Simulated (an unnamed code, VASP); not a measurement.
# InSe in two plane-wave programs, part 2 of 2

One calculation is typed for both programs; each brings its own data sets. How far apart do they land? The structure shown is the end of the unnamed-code relaxation below.

VASP 6.6.1 and the unnamed code.

So far: The starting structure; the unnamed code: relaxation, PBE with D3(BJ); VASP: single point, PBE with D3(BJ).

### Step 3. VASP: single point, PBE with D3(BJ) (continued)

Level of this step: PBE with D3(BJ); plane waves and PAW (In_d, Se) (VASP).

Numbers of over 12 decimals in the logs are rounded to 6 here.

OUTCAR, selected parts (step 3):

```text
ion  position               nearest neighbor table
   1  1.000  0.000  0.999-  11 2.66  11 2.66  11 2.66   2 2.80
   2  1.000  0.000  0.889-  12 2.66  12 2.66  12 2.66   1 2.80
   3  0.667  0.333  0.332-   7 2.66   7 2.66   7 2.66   4 2.80
   4  0.667  0.333  0.222-   8 2.66   8 2.66   8 2.66   3 2.80
   5  0.333  0.667  0.666-   9 2.66   9 2.66   9 2.66   6 2.80
   6  0.333  0.667  0.555-  10 2.66  10 2.66  10 2.66   5 2.80
   7  1.000  0.000  0.383-   3 2.66   3 2.66   3 2.66
   8  1.000  0.000  0.171-   4 2.66   4 2.66   4 2.66
   9  0.667  0.333  0.717-   5 2.66   5 2.66   5 2.66
  10  0.667  0.333  0.504-   6 2.66   6 2.66   6 2.66
  11  0.333  0.667  0.050-   1 2.66   1 2.66   1 2.66
  12  0.333  0.667  0.838-   2 2.66   2 2.66   2 2.66

  LATTYP: Found a hexagonal cell.
 ALAT       =     4.0274819382
 C/A-ratio  =     6.3070384150

 Subroutine GETGRP returns: Found  6 space group operations
 (whereof  6 operations were pure point group operations)

The static configuration has the point symmetry C_3v.

 Found     20 irreducible k-points:

   k-points           NKPTS =     20   k-points in BZ     NKDIM =     20   number of bands    NBANDS=     70

   dimension x,y,z NGX =    30 NGY =   30 NGZ =  192
   dimension x,y,z NGXF=    60 NGYF=   60 NGZF=  384

   ENCUT  =  500.0 eV  36.75 Ry    6.06 a.u.   7.34  7.34 46.31*2*pi/ulx,y,z

   NELECT =     114.0000    total number of electrons

 k-points in reciprocal lattice and weights: Automatic mesh
   0.00000000  0.00000000  0.00000000       0.008
   0.12500000  0.00000000  0.00000000       0.047
   0.25000000  0.00000000  0.00000000       0.047
   0.37500000 -0.00000000  0.00000000       0.047
   0.50000000  0.00000000  0.00000000       0.023
   0.12500000  0.12500000  0.00000000       0.047
   0.25000000  0.12500000  0.00000000       0.094
   0.37500000  0.12500000  0.00000000       0.094
   0.25000000  0.25000000  0.00000000       0.047
[...]
0.25000000  0.25000000  0.50000000       0.047
   0.37500000  0.25000000  0.50000000       0.047

 average (electrostatic) potential at core
       1 -97.3197       2 -97.3207       3 -97.3197       4 -97.3207       5 -97.3197
       6 -97.3207       7 -54.2106       8 -54.2130       9 -54.2106      10 -54.2130
      11 -54.2106      12 -54.2130

 E-fermi :   4.1158

 k-point     1 :       0.0000    0.0000    0.0000
  band No.  band energies     occupation
    ...
     53       2.8255      2.00000
     54       2.8255      2.00000
     55       2.8255      2.00000
     56       3.3634      2.00000
     57       3.3634      2.00000
     58       4.8271      0.00000
     59       4.8271      0.00000
     60       5.6056      0.00000
     61       6.0089      0.00000
     62       6.0924      0.00000
    ...

 k-point     2 :       0.1250    0.0000    0.0000
  band No.  band energies     occupation
    ...
     53       2.6529      2.00000
     54       2.6947      2.00000
     55       2.7983      2.00000
     56       3.5439      2.00000
     57       3.5691      2.00000
     58       5.3703      0.00000
     59       5.4458      0.00000
     60       5.9158      0.00000
     61       6.6784      0.00000
     62       6.7019      0.00000
    ...

 k-point     3 :       0.2500    0.0000    0.0000
  band No.  band energies     occupation
    ...
     53       2.2929      2.00000
     54       2.3717      2.00000
     55       2.8929      2.00000
     56       3.1973      2.00000
     57       3.3217      2.00000
     58       5.7167      0.00000
     59       5.9241      0.00000
     60       5.9288      0.00000
     61       5.9677      0.00000
     62       6.2907      0.00000
    ...

 Edisp (eV)   -3.53141

  Total       0.06785     0.06785    -1.08482     0.00000     0.00000     0.00000
  in kB       0.30466     0.30466    -4.87094     0.00000     0.00000     0.00000
  external pressure =       -1.42 kB  Pullay stress =        0.00 kB

  energy-cutoff  :      500.00
  volume of cell :      356.83
      direct lattice vectors                 reciprocal lattice vectors
     4.027481938  0.000000000  0.000000000     0.248294099  0.143352665  0.000000000
    -2.013740969  3.487901672  0.000000000     0.000000000  0.286705330  0.000000000
     0.000000000  0.000000000 25.401483300     0.000000000  0.000000000  0.039367780

 POSITION                                       TOTAL-FORCE (eV/Angst)
 -----------------------------------------------------------------------------------
      4.02748      0.00000     25.37727         0.000000     -0.000000     -0.018930
      4.02748      0.00000     22.57538         0.000000      0.000000      0.018397
      2.01374      1.16263      8.44294         0.000000      0.000000     -0.018930
      2.01374      1.16263      5.64106         0.000000      0.000000      0.018397
     -0.00000      2.32527     16.91010        -0.000000     -0.000000     -0.018930
     -0.00000      2.32527     14.10822         0.000000      0.000000      0.018397
      4.02748      0.00000      9.73767         0.000000      0.000000      0.018409
      4.02748      0.00000      4.34772         0.000000     -0.000000     -0.017877
      2.01374      1.16263     18.20483         0.000000      0.000000      0.018409
      2.01374      1.16263     12.81488        -0.000000     -0.000000     -0.017877
     -0.00000      2.32527      1.27051        -0.000000      0.000000      0.018409
     -0.00000      2.32527     21.28204        -0.000000     -0.000000     -0.017877
 -----------------------------------------------------------------------------------
    total drift:                                0.000321     -0.000185     -0.000541

  FREE ENERGIE OF THE ION-ELECTRON SYSTEM (eV)
  ---------------------------------------------------
  free  energy   TOTEN  =       -46.0511361814 eV

  energy  without entropy=      -46.0511359669  energy(sigma->0) =      -46.05113607

 total charge
# of ion       s       p       d       tot
------------------------------------------
    1        0.859   0.654   9.882  11.395
    2        0.859   0.655   9.882  11.396
    3        0.859   0.654   9.882  11.395
    4        0.859   0.655   9.882  11.396
    5        0.859   0.654   9.882  11.395
    6        0.859   0.655   9.882  11.396
    7        1.474   2.329   0.022   3.825
    8        1.474   2.330   0.022   3.826
    9        1.474   2.329   0.022   3.825
   10        1.474   2.330   0.022   3.826
   11        1.474   2.329   0.022   3.825
   12        1.474   2.330   0.022   3.826
--------------------------------------------------
tot         13.998  17.904  59.425  91.327

[... 3 further parts left out ...]
```

The gap is read on the k-mesh alone, so it is an upper bound where the band edges lie off the mesh.

### Step 4. Side by side

Known differences besides the potentials themselves: the data sets hold 174 valence electrons in the unnamed code (on its PAW soft_1 files) and 114 in VASP; the cutoff is 600 eV in the unnamed code and 500 eV in VASP; the unnamed code's pressure holds a Pulay correction, VASP's none. Total energies have different zeros and are not compared.

The two programs side by side:

```
              quantity  unnamed  VASP  difference
        pressure (GPa)   -0.19  -0.14       -0.05
gap on the k mesh (eV)   0.429  0.417      +0.012
```

The largest component of a force difference here is 15 meV/Å. A gap on the mesh is an upper bound, since the band edges may lie between its points.

### Step 5. Outcome

| Property | Result |
| --- | --- |
| difference in gap on the k mesh (single point, PBE with D3(BJ)) | 0.012 eV |
| r.m.s. force difference (single point, PBE with D3(BJ)) | 8.5 meV/Å |

In words: The r.m.s. force difference is 8.5 meV/Å (single point, PBE with D3(BJ)), within the 12 meV/Å picked in this series as the mark of a large difference. The data sets hold unlike numbers of valence electrons (174 in the unnamed code and 114 in VASP), so part of the differences may come from the potentials. How closely two codes agree says nothing of how well the functional describes the real material.

What the underlying runs cost (InSe, 12 atoms, k-mesh 8×8×2), on shared hosts:

| program | run | level | cutoff | hardware | wall time |
| --- | --- | --- | --- | --- | --- |
| VASP | SCF | PBE+D3(BJ) | 500 eV | 2 MPI ranks of Intel Xeon Platinum 8488C (Sapphire Rapids) | not given |
| unnamed code | cell relaxation and bands | PBE-D3(BJ) | 600 eV | 4 threads of Arm Neoverse N1 | 15 min |

[Lines on the potential files, build, host, timing and source positions are cut from VASP's logs without a mark.]

[Logs are printed without paths, hosts, clocks, repeated set-up lines and the standing remarks that a program may print on its own settings, such as how far it seeks lower states.]

[Hosts, paths, dates, database ids (printed as entryN), source tags and the programs' standing remarks are cut or masked in the printed files.]

[VASP runs that did not converge can be left out without a line of their own.]
